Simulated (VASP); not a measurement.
Input of a VASP 6.6.1 run:

The input INCAR:

```
SYSTEM = TaBeB
PREC = Accurate
ENCUT = 520
EDIFF = 1E-6
ISMEAR = -1
SIGMA = 0.05
LREAL = .FALSE.
LASPH = .TRUE.
NELM = 100
ALGO = Normal
ISIF = 2
LWAVE = .FALSE.
LCHARG = .TRUE.
GGA = PS
LELF = .TRUE.
LVHAR = .TRUE.
NBANDS = 15
```

File KPOINTS:

```
Automatic mesh
0
G
  13 13 11
  0 0 0
```

Contents of POSCAR:

```
TaBeB
1.0
    3.2503423149      0.0000000000      0.0000000000
   -1.6251711574      2.8148790157      0.0000000000
    0.0000000000      0.0000000000      3.2452279992
Ta Be B
1 1 1
Direct
    0.0000000000      0.0000000000      0.0000000000
    0.3333333333      0.6666666667      0.5000000000
    0.6666666667      0.3333333333      0.5000000000
```

Potentials or basis: VASP PAW PBE potentials, release 64 (Ta_pv, Be, B).

Command:

```sh
$ cat potpaw_PBE.64/Ta_pv/POTCAR potpaw_PBE.64/Be/POTCAR potpaw_PBE.64/B/POTCAR > POTCAR
$ mpirun -np 1 vasp_std > vasp.out
```

Estimate the band gap on the k mesh.

zero (bands 8 and 9 overlap by 0.64 eV).

What does it give for the pressure?

-2.8 GPa.

Stress tensor (GPa, compression positive):
```
-2.78  0.00  0.00
 0.00 -2.78  0.00
 0.00  0.00 -2.89
```

Caveat: the PAW data sets were made with another functional, which shifts forces and pressure a little; spin-orbit coupling is left out, which moves the levels of the heavy elements.

The PBEsol single point behind this (3 atoms in its input) took 23 s of wall time on one MPI rank of Intel Xeon 8481C. The host was shared with other jobs.
